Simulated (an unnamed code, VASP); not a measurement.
# Cross-check of ZrO2 between VASP and the unnamed code, part 3 of 3

Wanted: the spread between two codes on one cell, functional and k mesh. The cell is taken from a series of runs on this material, whose earlier steps may have relaxed, scaled, displaced or heated it; both programs get it as it stands.

VASP 6.6.1 and the unnamed code.

So far: The structure; VASP: zone-centre phonons, PBE.

**3. The unnamed code: zone-centre phonons, PBE**

Level of this step: the unnamed code beside VASP: Kohn-Sham DFT, plane waves, PBE (unnamed code).

The unnamed code runs on its PAW soft_1 files.

The same cell, functional and mesh now go to the unnamed code, which takes its cutoff from its data sets.

Input file input.yaml:

```yaml
crystal:
  lattice:
    - [3.5648199702, 0.0, 0.0]
    - [0.0, 3.5648199702, 0.0]
    - [0.0, 0.0, 5.1243586835]
  atoms:
    - { symbol: O, position: [0.0, 0.5, 0.2068277746] }
    - { symbol: O, position: [0.0, 0.5, 0.7068277746] }
    - { symbol: O, position: [0.5, 0.0, 0.2931722254] }
    - { symbol: O, position: [0.5, 0.0, 0.7931722254] }
    - { symbol: Zr, position: [0.0, 0.0, 0.0] }
    - { symbol: Zr, position: [0.5, 0.5, 0.5] }
kpoints:
  mp_grid: { grid: [8, 8, 6] }
hamiltonian:
  xc: pbe
  pseudopotentials: { kind: paw, paw: { folder: soft_1 } }
scf:
  occupations: { method: fixed }
output:
  eigenvalues: true
phonons:
  method: dfpt
  dielectric: true
  rigid_motions: translations
```

Launch:

```bash
$ dft run input.yaml --threads 4 --pin off --max-ram 16384MiB --backend cpu --events-out ev --progress --plain --runs-dir out
```

Numbers of over 12 decimals in the logs are rounded to 6 here.

The log of the run:

```text
Engine: dft, aarch64-unknown-linux-gnu
Pseudopotentials: kind: paw
Pseudopotential: O, paw, valence charge 6, recommended cutoff 420 eV (normal), soft_1/O.paw
Pseudopotential: Zr, paw, valence charge 12, recommended cutoff 420 eV (normal), soft_1/Zr.paw
Functional definition: PBE
  parameter kappa = 0.804
  parameter beta = 0.066725
  exchange = pbe_x(kappa = kappa, mu = beta*pi^2/3)
  correlation = pbe_c(beta = beta)
Crystal: 6 atoms, lattice volume = 65.120 Å³
Basis set: ecut = 420 eV, 1261 PW (Γ), exchange–correlation on 48×48×72 points (8 copies of the dense FFT grid, shifted against one another)
Bands: 30, of which v1, the nominal top of the filled ones, is band 24 counted from 1 (23 counted from 0)
Symmetry: 16 space group operations
k-points: 196 of 384 (irreducible under 1 space group operation, time reversal used)
Non-local potential: O, projectors of the file, l = 0: 2, l = 1: 2, l = 2: 1
Non-local potential: Zr, projectors of the file, l = 0: 3, l = 1: 2, l = 2: 2, l = 3: 1
PAW form: soft (Blöchl's): semilocal exchange-correlation on the pseudo side does not see the compensation charge
PAW one-centre angular grid: O, 110 points (default); XC on 64 Gauss nodes
PAW one-centre angular grid: Zr, 590 points (default); XC on 64 Gauss nodes
Initial density: superposition of atomic densities (chi_scale 0.1, normalization cell, long waves kept (reshape's long-wave potential 0.00 eV rms))
Initial wavefunctions: pseudopotential atomic-orbital guess
Functional: x = pbe(κ = 0.804, μ = 0.219515), c = pbe(β = 0.066725)
SCF iter   1: F=—  HF=-10648.022017 eV  |F-HF|=—  |Δ(HF+E_count)|=         —  Δρ=6.26e-2  dr2=2.39e0  ethr=3.10e-3  ⟨swp⟩=4.1  Hψ=21822  notcnv=0  defer=415
preconditioner: auto → Resta (q_TF=auto, 2.593 Å⁻¹)  ε∞=4.2  [insulator: Δε(μ)=4.363 eV  Ē_g=17.109 eV  n_scr=20 (ndim 8)  ℏωp=30.5 eV  f_vac=0.000  ε∞_Penn≈4.2]
SCF iter   2: F=—  HF=-10647.784483 eV  |F-HF|=—  |Δ(HF+E_count)|=   2.38e-1  Δρ=3.49e-2  dr2=5.56e-1  ethr=3.10e-3  ⟨swp⟩=2.1  Hψ=9998  notcnv=0  defer=519
SCF iter   3: F=—  HF=-10647.779649 eV  |F-HF|=—  |Δ(HF+E_count)|=   4.83e-3  Δρ=1.49e-2  dr2=1.73e-1  ethr=1.16e-3  ⟨swp⟩=2.0  Hψ=8249  notcnv=0  defer=667
SCF iter   4: F=—  HF=-10647.772231 eV  |F-HF|=—  |Δ(HF+E_count)|=   7.42e-3  Δρ=3.30e-3  dr2=6.38e-3  ethr=3.61e-4  ⟨swp⟩=2.0  Hψ=9018  notcnv=0  defer=782
SCF iter   5: F=—  HF=-10647.778131 eV  |F-HF|=—  |Δ(HF+E_count)|=   5.90e-3  Δρ=6.42e-4  dr2=2.29e-4  ethr=1.33e-5  ⟨swp⟩=2.0  Hψ=8224  notcnv=0  defer=784
SCF iter   6: F=—  HF=-10647.778530 eV  |F-HF|=—  |Δ(HF+E_count)|=   3.99e-4  Δρ=1.31e-4  dr2=7.62e-6  ethr=4.77e-7  ⟨swp⟩=2.2  Hψ=9428  notcnv=0  defer=767
SCF iter   7: F=—  HF=-10647.778543 eV  |F-HF|=—  |Δ(HF+E_count)|=   1.22e-5  Δρ=1.65e-5  dr2=8.33e-8  ethr=1.59e-8  ⟨swp⟩=2.1  Hψ=9588  notcnv=0  defer=392
SCF iter   8: F=—  HF=-10647.778544 eV  |F-HF|=—  |Δ(HF+E_count)|=   9.75e-7  Δρ=2.14e-6  dr2=1.27e-9  ethr=1.74e-10  ⟨swp⟩=2.0  Hψ=10575  notcnv=0  defer=392
SCF iter   9: F=-10647.778544 eV  HF=-10647.778544 eV  |F-HF|=2.15e-10  |Δ(HF+E_count)|=   7.30e-9  Δρ=3.93e-7  dr2=5.14e-11  ethr=1.00e-12  ⟨swp⟩=12.8  Hψ=35409  notcnv=0
SCF 1 converged in 9 iterations: F = -10647.778544 eV  dr2 = 5.14e-11
  greatest PAW one-centre occupation: 0.997 electrons in one spin orbital (limit 2), on the Zr atom at site 5 (counted from 0), in its partial waves of l = 0
DFPT response loops at Γ: preconditioner auto → none (the input reference at scf.mixing.eps_inf says where Resta's filter doesn't serve); β = 0.50; Broyden in place of MSR1
SCF converged after 9 iterations
Free energy (F): -10647.778544 eV
Harris-Foulkes:  -10647.778544 eV  (|F-HF|=2.15e-10)
Internal energy: -10647.778544 eV  (E = F + TS)
E sigma→0 (E₀):  -10647.778544 eV
Fermi energy:    11.734030 eV
--- Per-component energies (eV) ---
  E_band       = -116.927820
  E_kinetic    = 1317.549247
  E_local      = -2225.114777  (includes V_loc(G=0)·N_el)
  E_nonlocal   = 353.481300
  E_hartree    = 768.864301
  E_xc         = -601.832193
  E_vxc        = -739.069700  (∫ρ·V_xc dr)
  E_paw        = -6578.165613  (= ΣΔE_a)
  E_vpaw       = -361.505535  (= ΣTr[D̂ρ^β])
  E_aug_tail   = 0.003079  (compensation charges beyond the density's cutoff)
  E_ewald      = -3682.563887
  E_smearing   = -0.000000  (= −TS)
  E_closure    = 0.000000  (closes the sum)
  Σ components = -10647.778544   (vs F -10647.778544, Δ=0.00e0)
--- Band table (eV; the first three rows and the last of 196) ---
  k-point 0: bands = [... 20 lower, 11.2705, 11.6068, 11.6068, 11.6078, 15.8047, 16.3299, 16.8087, 17.1287, ... 2 higher]
  k-point 1: bands = [... 20 lower, 10.7748, 11.2009, 11.6300, 11.6300, 15.8792, 16.4409, 16.8727, 17.0214, ... 2 higher]
  k-point 2: bands = [... 20 lower, 11.1283, 11.1283, 11.6753, 11.6753, 16.0910, 16.7080, 16.7455, 16.9848, ... 2 higher]
  k-point 195: bands = [... 20 lower, 10.3834, 10.3834, 11.7340, 11.7340, 17.0299, 17.0299, 17.3434, 17.3434, ... 2 higher]
--- Phonons (Γ-DFPT): 5 representative perturbations + reference, on 196 of 384 k-points (Σ response iterations 17) ---
  k mesh reduced under 1 symmetry operation, with k and −k counted as one. Each operation leaves every solved perturbation unchanged. A smaller set is not considered because the run solves the response to a homogeneous field
  ASR residual: 1.918e-4 → 0.000e0 eV/Å²; symmetrization residual: 3.217e-6 eV/Å²
  ASR residual per site (eV/Å²): 1.43e-4 1.43e-4 1.43e-4 1.43e-4 1.92e-4 1.92e-4
  Γ frequencies (cm⁻¹): 0.00 0.00 0.00 144.13 144.13 147.95 147.95 267.50 326.08 337.66 441.48 441.48 468.71 468.71 603.81 654.30 654.30 669.40
  ε∞ (high-frequency dielectric tensor):
        5.714707     0.000000     0.000000
        0.000000     5.714707     0.000000
        0.000000     0.000000     5.203930
  ε⁰ (static dielectric tensor: ions relaxed, cell fixed):
       48.435648     0.000000    -0.000000
        0.000000    48.435648    -0.000000
       -0.000000    -0.000000    19.751859
  ε⁰ − ε∞ (ionic part):
       42.720940     0.000000    -0.000000
        0.000000    42.720940    -0.000000
       -0.000000    -0.000000    14.547929
  softest optical mode at Γ: 144.13 cm⁻¹; the repairs (sum rule, projections) moved no ω² at Γ by more than (1.85 cm⁻¹)²
  Born effective charges Z* (e; rows j = field, columns β = displacement):
    site 0:
        -2.19341    0.00000    0.00000
         0.00000   -3.57273    0.00000
         0.00000   -0.00000   -2.54947
    site 1:
        -3.57273    0.00000    0.00000
         0.00000   -2.19341    0.00000
         0.00000   -0.00000   -2.54947
    site 2:
        -2.19341    0.00000    0.00000
         0.00000   -3.57273    0.00000
        -0.00000   -0.00000   -2.54947
    site 3:
        -3.57273    0.00000    0.00000
         0.00000   -2.19341    0.00000
        -0.00000    0.00000   -2.54947
    site 4:
         5.76614   -0.00000    0.00000
        -0.00000    5.76614    0.00000
         0.00000   -0.00000    5.09894
    site 5:
[...]
Z* charge neutrality: 2.773e-5 e pre-enforcement
  k-mesh period / interband length: 30.7 Å / 1.42 Å = 21.64 at k = (0.0000, 0.0000, 0.0000), direct gap 4.197 eV — 14 or more, which is no proof of convergence
  optical modes at Γ without the LO–TO term, one row a degenerate level:
      ω (cm⁻¹)  modes    IR ((D/Å)²/amu)
[...]
optical modes at Γ + LO–TO along q̂ = [1.0000, 0.0000, 0.0000]:
      ω (cm⁻¹)  modes    IR ((D/Å)²/amu)
[...]
optical modes at Γ + LO–TO along q̂ = [0.0000, 1.0000, 0.0000]:
      ω (cm⁻¹)  modes    IR ((D/Å)²/amu)
[...]
optical modes at Γ + LO–TO along q̂ = [0.0000, 0.0000, 1.0000]:
      ω (cm⁻¹)  modes    IR ((D/Å)²/amu)
[...]
267.50      1             0.0000
        326.08      1             0.0000
        441.48      2            87.7670
        468.71      2             0.0000
        603.81      1             0.0000
        654.30      2             0.0000
        657.83      1            50.6420
        669.40      1             0.0000
```

It took 1.7 min on 4 threads of Arm Neoverse V1, shared host; peak memory 1.7 GiB.

**4. Side by side**

Known differences besides the potentials themselves: fixed occupations in the unnamed code, narrow Gaussian smearing in VASP; the cutoff is 420 eV in the unnamed code and 600 eV in VASP. Total energies have different zeros and are not compared.

Both answers:

| quantity | unnamed code | VASP | difference |
| --- | --- | --- | --- |
| ε∞ xx | 5.71 | 5.72 | -0.01 % |
| ε∞ yy | 5.71 | 5.72 | -0.01 % |
| ε∞ zz | 5.20 | 5.20 | +0.06 % |
| Born charge of O1 (mean of the diagonal) (e) | -2.77 | -2.77 | 0.00 |
| Born charge of Zr5 (mean of the diagonal) (e) | 5.54 | 5.54 | 0.00 |
| optical mode 1 to 2 (cm⁻¹) | 144.1 | 147.3 | -2.13 % |
| optical mode 3 to 4 (cm⁻¹) | 147.9 | 149.4 | -0.99 % |
| optical mode 5 (cm⁻¹) | 267.5 | 271.4 | -1.45 % |
| optical mode 6 (cm⁻¹) | 326.1 | 327.0 | -0.29 % |
| optical mode 7 (cm⁻¹) | 337.7 | 341.9 | -1.25 % |
| optical mode 8 to 9 (cm⁻¹) | 441.5 | 449.1 | -1.70 % |
| optical mode 10 to 11 (cm⁻¹) | 468.7 | 469.8 | -0.24 % |
| optical mode 12 (cm⁻¹) | 603.8 | 606.1 | -0.38 % |
| optical mode 13 to 14 (cm⁻¹) | 654.3 | 659.4 | -0.77 % |
| optical mode 15 (cm⁻¹) | 669.4 | 670.9 | -0.22 % |

Modes are paired by rising frequency, not by their patterns, so a pair may set unlike modes beside each other; they are those without the splitting of longitudinal modes.

**5. Outcome**

| Item | Value |
| --- | --- |
| r.m.s. difference of the optical zone-centre modes, each program's sorted by frequency (zone-centre phonons, PBE) | 4.0 cm⁻¹ |
| difference in optical mode 1 to 2 (zone-centre phonons, PBE) | -2.1 % |

What this shows: The r.m.s. difference of the optical zone-centre modes, each program's sorted by frequency is 4.0 cm⁻¹ (zone-centre phonons, PBE). Among the rows given in per cent, the largest difference of the zone-centre phonons, PBE pair is in optical mode 1 to 2, -2.1 %. How closely two codes agree says nothing of how well the functional describes the real material.

[Lines on the potential files, build, host, timing and source positions are cut from VASP's logs without a mark.]

[Logs are printed without paths, hosts, clocks, repeated set-up lines and the standing remarks that a program may print on its own settings, such as how far it seeks lower states.]

[Hosts, paths, dates, database ids (printed as entryN), source tags and the programs' standing remarks are cut or masked in the printed files.]

[VASP runs that did not converge can be left out without a line of their own.]
